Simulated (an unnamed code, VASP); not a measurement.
## Nb2AsC: VASP beside the unnamed code

Wanted: the spread between two codes on one cell, functional and k mesh. The cell is taken from a series of runs on this material, whose earlier steps may have relaxed, scaled, displaced or heated it; both programs get it as it stands.

Method: plane waves, with VASP 6.6.1 beside it; PBE, in the unnamed code.

**1. Starting point**

It takes space group P6_3/mmc (No. 194, hexagonal). Conventional cell: a = 3.357 Å, b = 3.357 Å, c = 11.932 Å, α = 90.00°, β = 90.00°, γ = 120.00°. Nb has 3 C at 2.24 Å and 3 As at 2.68 Å nearest. Nearest to As lie 6 Nb at 2.68 Å. Nearest to C lie 6 Nb at 2.24 Å. Farther neighbours are not listed.

Structure file:

```xyz
8
Lattice="3.3572 0.0000 0.0000 -1.6786 2.9075 0.0000 0.0000 0.0000 11.9320" Properties=species:S:1:pos:R:3 pbc="T T T"
Nb    0.0000    1.9383    4.8364
Nb    1.6786    0.9692   10.8024
Nb    1.6786    0.9692    7.0955
Nb    0.0000    1.9383    1.1296
As    1.6786    0.9692    2.9830
As    0.0000    1.9383    8.9490
C     0.0000    0.0000    5.9660
C     0.0000    0.0000    0.0000
```

**2. VASP: relaxation of cell and atoms, PBE**

The relaxed volume is the usual yardstick between codes: in a stiff, nearly cubic crystal its relative difference is about their pressure difference at one cell divided by the bulk modulus.

Lines of VASP's logs that name or quote its potential files are left out.

The input, INCAR:

```
SYSTEM = Nb2AsC
PREC = Accurate
ENCUT = 600
EDIFF = 1E-07
NELM = 120
ISMEAR = 1
SIGMA = 0.25
LREAL = .FALSE.
ALGO = Normal
GGA = PE
NBANDS = 43
LASPH = .TRUE.
LORBIT = 11
LWAVE = .FALSE.
LCHARG = .FALSE.
ISIF = 3
IBRION = 2
NSW = 80
EDIFFG = -0.005
GGA_COMPAT = .FALSE.
NELMIN = 4
KPAR = 2
```

The input, POSCAR:

```
Nb2AsC
1.0
    3.3572420000      0.0000000000      0.0000000000
   -1.6786210000      2.9074570000      0.0000000000
    0.0000000000      0.0000000000     11.9319560000
Nb As C
4 2 2
Direct
    0.3333332187      0.6666664374      0.4053338782
    0.6666666093      0.3333332187      0.9053338782
    0.6666666093      0.3333332187      0.5946662056
    0.3333332187      0.6666664374      0.0946661218
    0.6666666093      0.3333332187      0.2500000000
    0.3333332187      0.6666664374      0.7500000000
    0.0000000000      0.0000000000      0.5000000000
    0.0000000000      0.0000000000      0.0000000000
```

The input, KPOINTS:

```
Automatic mesh
0
Gamma
18 18 6
0 0 0
```

PAW data sets: Nb_sv, As and C (PBE family, release 64).

Run with:

```
> mpirun -np 2 vasp_std
```

Numbers of over 12 decimals in the logs are rounded to 6 here.

Output:

```text
[banner, memory and clock lines left out]
running    2 mpi-ranks, on    1 nodes
 distrk:  each k-point on    1 cores,    2 groups
 distr:  one band on    1 cores,    1 groups

 POSCAR found type information on POSCAR NbAsC
 POSCAR found :  3 types and       8 ions
 LDA part: xc-table for (Slater+PW92), standard interpolation
 POSCAR, INCAR and KPOINTS ok, starting setup
 FFT: planning ... GRIDC
 FFT: planning ... GRID_SOFT
 FFT: planning ... GRID
 WAVECAR not read
 entering main loop
       N       E                     dE             d eps       ncg     rms          rms(c)
DAV:   1     0.891379302042E+03    0.89138E+03   -0.40257E+04 12728   0.184E+03
DAV:   2     0.932365112625E+00   -0.89045E+03   -0.87372E+03 15461   0.689E+02
DAV:   3    -0.779446019969E+02   -0.78877E+02   -0.77781E+02 21264   0.157E+02
DAV:   4    -0.830675027905E+02   -0.51229E+01   -0.50825E+01 19552   0.351E+01
DAV:   5    -0.834368373290E+02   -0.36933E+00   -0.36802E+00 22208   0.103E+01    0.207E+01
DAV:   6    -0.739244339404E+02    0.95124E+01   -0.63888E+01 18280   0.343E+01    0.599E+00
DAV:   7    -0.740098578562E+02   -0.85424E-01   -0.50291E+00 20560   0.100E+01    0.380E+00
DAV:   8    -0.739952593576E+02    0.14598E-01   -0.69454E-01 17432   0.355E+00    0.159E+00
DAV:   9    -0.739917849702E+02    0.34744E-02   -0.13748E-01 21512   0.214E+00    0.544E-01
DAV:  10    -0.739921266982E+02   -0.34173E-03   -0.15082E-02 18288   0.808E-01    0.148E-01
DAV:  11    -0.739921131693E+02    0.13529E-04   -0.24272E-03 20528   0.267E-01    0.702E-02
DAV:  12    -0.739921530058E+02   -0.39837E-04   -0.14066E-04 21088   0.948E-02    0.289E-02
DAV:  13    -0.739921499705E+02    0.30354E-05   -0.83285E-05 16744   0.371E-02    0.868E-03
DAV:  14    -0.739921483332E+02    0.16372E-05   -0.67410E-06 18368   0.230E-02    0.292E-03
DAV:  15    -0.739921494769E+02   -0.11437E-05   -0.58678E-07 16704   0.536E-03    0.136E-03
DAV:  16    -0.739921495274E+02   -0.50497E-07   -0.98852E-08 11200   0.284E-03
   1 F= -.73992150E+02 E0= -.73992220E+02  d E =-.739921E+02
[...]
2 F= -.73980651E+02 E0= -.73980898E+02  d E =0.114988E-01
[...]
3 F= -.74005074E+02 E0= -.74005220E+02  d E =-.129242E-01
[...]
4 F= -.74009689E+02 E0= -.74009647E+02  d E =-.461477E-02
[...]
5 F= -.74009784E+02 E0= -.74009703E+02  d E =-.471041E-02
 curvature:  -0.59 expect dE=-0.267E-03 dE for cont linesearch -0.529E-07
 trial: gam= 0.04494 g(F)=  0.326E-03 g(S)=  0.124E-03 ort = 0.305E-04 (trialstep = 0.915E+00)
 search vector abs. value=  0.474E-03
 bond charge predicted
       N       E                     dE             d eps       ncg     rms          rms(c)
DAV:   1    -0.740099387065E+02   -0.15452E-03   -0.67432E-02 13087   0.199E+00    0.129E-01
DAV:   2    -0.740101045346E+02   -0.16583E-03   -0.66790E-03 15127   0.559E-01    0.689E-02
DAV:   3    -0.740100272102E+02    0.77324E-04   -0.40725E-04 19303   0.170E-01    0.329E-02
DAV:   4    -0.740100120473E+02    0.15163E-04   -0.68509E-05 18652   0.495E-02    0.130E-02
DAV:   5    -0.740100142246E+02   -0.21773E-05   -0.15417E-05 21467   0.184E-02    0.784E-03
DAV:   6    -0.740100155101E+02   -0.12855E-05   -0.16647E-06 19880   0.694E-03    0.410E-03
DAV:   7    -0.740100166454E+02   -0.11353E-05   -0.99697E-07 19360   0.508E-03    0.110E-03
DAV:   8    -0.740100168827E+02   -0.23726E-06   -0.12697E-07 10763   0.247E-03    0.382E-04
DAV:   9    -0.740100168752E+02    0.74751E-08   -0.32794E-08  9440   0.179E-03
   6 F= -.74010017E+02 E0= -.74009834E+02  d E =-.232717E-03
 trial-energy change:   -0.000233  1 .order   -0.000232   -0.000413   -0.000052
 step:   1.0458(harm=  1.0458)  dis= 0.00186  next Energy=   -74.010020 (dE=-0.236E-03)
 reached required accuracy - stopping structural energy minimisation
```

OUTCAR, selected parts (step 2):

```text
ion  position               nearest neighbor table
   1  0.333  0.667  0.405-   7 2.24   7 2.24   7 2.24   5 2.68   5 2.68   5 2.68   3 2.98   3 2.98
                             3 2.98
   2  0.667  0.333  0.905-   8 2.24   8 2.24   8 2.24   6 2.68   6 2.68   6 2.68   4 2.98   4 2.98
                             4 2.98
   3  0.667  0.333  0.595-   7 2.24   7 2.24   7 2.24   6 2.68   6 2.68   6 2.68   1 2.98   1 2.98
                             1 2.98
   4  0.333  0.667  0.095-   8 2.24   8 2.24   8 2.24   5 2.68   5 2.68   5 2.68   2 2.98   2 2.98
                             2 2.98
   5  0.667  0.333  0.250-   1 2.68   4 2.68   1 2.68   4 2.68   1 2.68   4 2.68
   6  0.333  0.667  0.750-   3 2.68   3 2.68   3 2.68   2 2.68   2 2.68   2 2.68
   7  0.000  0.000  0.500-   1 2.24   1 2.24   1 2.24   3 2.24   3 2.24   3 2.24
   8  0.000  0.000  0.000-   4 2.24   2 2.24   2 2.24   4 2.24   4 2.24   2 2.24

  LATTYP: Found a hexagonal cell.
 ALAT       =     3.3572420000
 C/A-ratio  =     3.5540947004

 Subroutine GETGRP returns: Found 24 space group operations
 (whereof 12 operations were pure point group operations)

The static configuration has the point symmetry D_3d.
 The point group associated with its full space group is D_6h.

 Found    148 irreducible k-points:

   k-points           NKPTS =    148   k-points in BZ     NKDIM =    148   number of bands    NBANDS=     43

   dimension x,y,z NGX =    28 NGY =   28 NGZ =   96
   dimension x,y,z NGXF=    56 NGYF=   56 NGZF=  192

   ENCUT  =  600.0 eV  44.10 Ry    6.64 a.u.   6.71  6.71 23.83*2*pi/ulx,y,z

   NELECT =      70.0000    total number of electrons

 k-points in reciprocal lattice and weights: Automatic mesh
   0.00000000  0.00000000  0.00000000       0.001
   0.05555556  0.00000000  0.00000000       0.003
   0.11111111  0.00000000  0.00000000       0.003
   0.16666667  0.00000000  0.00000000       0.003
   0.22222222  0.00000000  0.00000000       0.003
   0.27777778  0.00000000  0.00000000       0.003
   0.33333333  0.00000000  0.00000000       0.003
   0.38888889  0.00000000  0.00000000       0.003
   0.44444444  0.00000000  0.00000000       0.003
[...]
0.33333333  0.27777778  0.50000000       0.006
   0.33333333  0.33333333  0.50000000       0.001

 average (electrostatic) potential at core
       1 -78.4096       2 -78.4097       3 -78.4097       4 -78.4097       5 -43.9297
       6 -43.9298       7 -44.3008       8 -44.3008

 E-fermi :  10.9337

 k-point     1 :       0.0000    0.0000    0.0000
  band No.  band energies     occupation
    ...
     31       9.7847      2.00000
     32       9.7847      2.00000
     33       9.8586      2.00000
     34       9.8586      2.00000
     35       9.9812      2.00000
     36      11.0898      0.13888
     37      11.2449     -0.07080
     38      11.2449     -0.07080
     39      12.0149     -0.00000
     40      12.0149     -0.00000
    ...

 k-point     2 :       0.0556    0.0000    0.0000
  band No.  band energies     occupation
    ...
     31       9.6824      2.00000
     32       9.7026      2.00000
     33       9.7458      2.00000
     34       9.8262      2.00000
     35       9.9085      2.00000
     36      11.0864      0.15065
     37      11.2252     -0.06976
     38      11.2966     -0.05951
     39      11.9494     -0.00000
     40      11.9510     -0.00000
    ...

 k-point     3 :       0.1111    0.0000    0.0000
  band No.  band energies     occupation
    ...
     31       9.4053      2.00000
     32       9.4845      2.00000
     33       9.6423      2.00000
     34       9.6974      2.00000
     35       9.9429      2.00000
     36      11.0788      0.17808
     37      11.2088     -0.06530
     38      11.4686     -0.00993
     39      11.7922     -0.00001
     40      11.8264     -0.00001
    ...

  Total       -0.0222163     -0.0222163      0.0049492      0.0000000      0.0000000      0.0000000
  in kB       -0.3083470     -0.3083470      0.0686919      0.0000000      0.0000000      0.0000000
  external PRESSURE =      -0.1826674 kB  Pullay stress =       0.0000000 kB

  energy-cutoff  :      600.00
  volume of cell :      115.44
      direct lattice vectors                 reciprocal lattice vectors
     3.331759453  0.000000000  0.000000000     0.300141716  0.173286892  0.000000000
    -1.665879726  2.885388464  0.000000000    -0.000000000  0.346573785  0.000000000
    -0.000000000 -0.000000000 12.007812754    -0.000000000 -0.000000000  0.083279113

 POSITION                                       TOTAL-FORCE (eV/Angst)
 -----------------------------------------------------------------------------------
     -0.00000      1.92359      4.87554        -0.000000     -0.000000     -0.003517
      1.66588      0.96180     10.87945         0.000000      0.000000     -0.003517
      1.66588      0.96180      7.13227         0.000000      0.000000      0.003517
     -0.00000      1.92359      1.12836        -0.000000     -0.000000      0.003517
      1.66588      0.96180      3.00195        -0.000000      0.000000     -0.000000
     -0.00000      1.92359      9.00586         0.000000     -0.000000     -0.000000
      3.33176      0.00000      6.00391         0.000000     -0.000000     -0.000000
      3.33176      0.00000      0.00000         0.000000     -0.000000     -0.000000
 -----------------------------------------------------------------------------------
    total drift:                                0.000001      0.003779     -0.001947

  FREE ENERGIE OF THE ION-ELECTRON SYSTEM (eV)
  ---------------------------------------------------
  free  energy   TOTEN  =       -74.0100168752 eV

  energy  without entropy=      -74.0094672061  energy(sigma->0) =      -74.00983365

 reached required accuracy - stopping structural energy minimisation

 total charge
# of ion       s       p       d       tot
------------------------------------------
    1        2.156   6.039   2.467  10.663
    2        2.156   6.039   2.467  10.663
    3        2.156   6.039   2.467  10.663
    4        2.156   6.039   2.467  10.663
    5        1.210   1.620   0.059   2.889
    6        1.210   1.620   0.059   2.889
    7        0.875   1.506   0.000   2.381
    8        0.875   1.506   0.000   2.381
--------------------------------------------------
tot         12.796  30.409   9.986  53.192

[... 3 further parts left out ...]
```

[end of part 1 of 2]

[Lines on the potential files, build, host, timing and source positions are cut from VASP's logs without a mark.]

[Logs are printed without paths, hosts, clocks, repeated set-up lines and the standing remarks that a program may print on its own settings, such as how far it seeks lower states.]

[Hosts, paths, dates, database ids (printed as entryN), source tags and the programs' standing remarks are cut or masked in the printed files.]

[VASP runs that did not converge can be left out without a line of their own.]
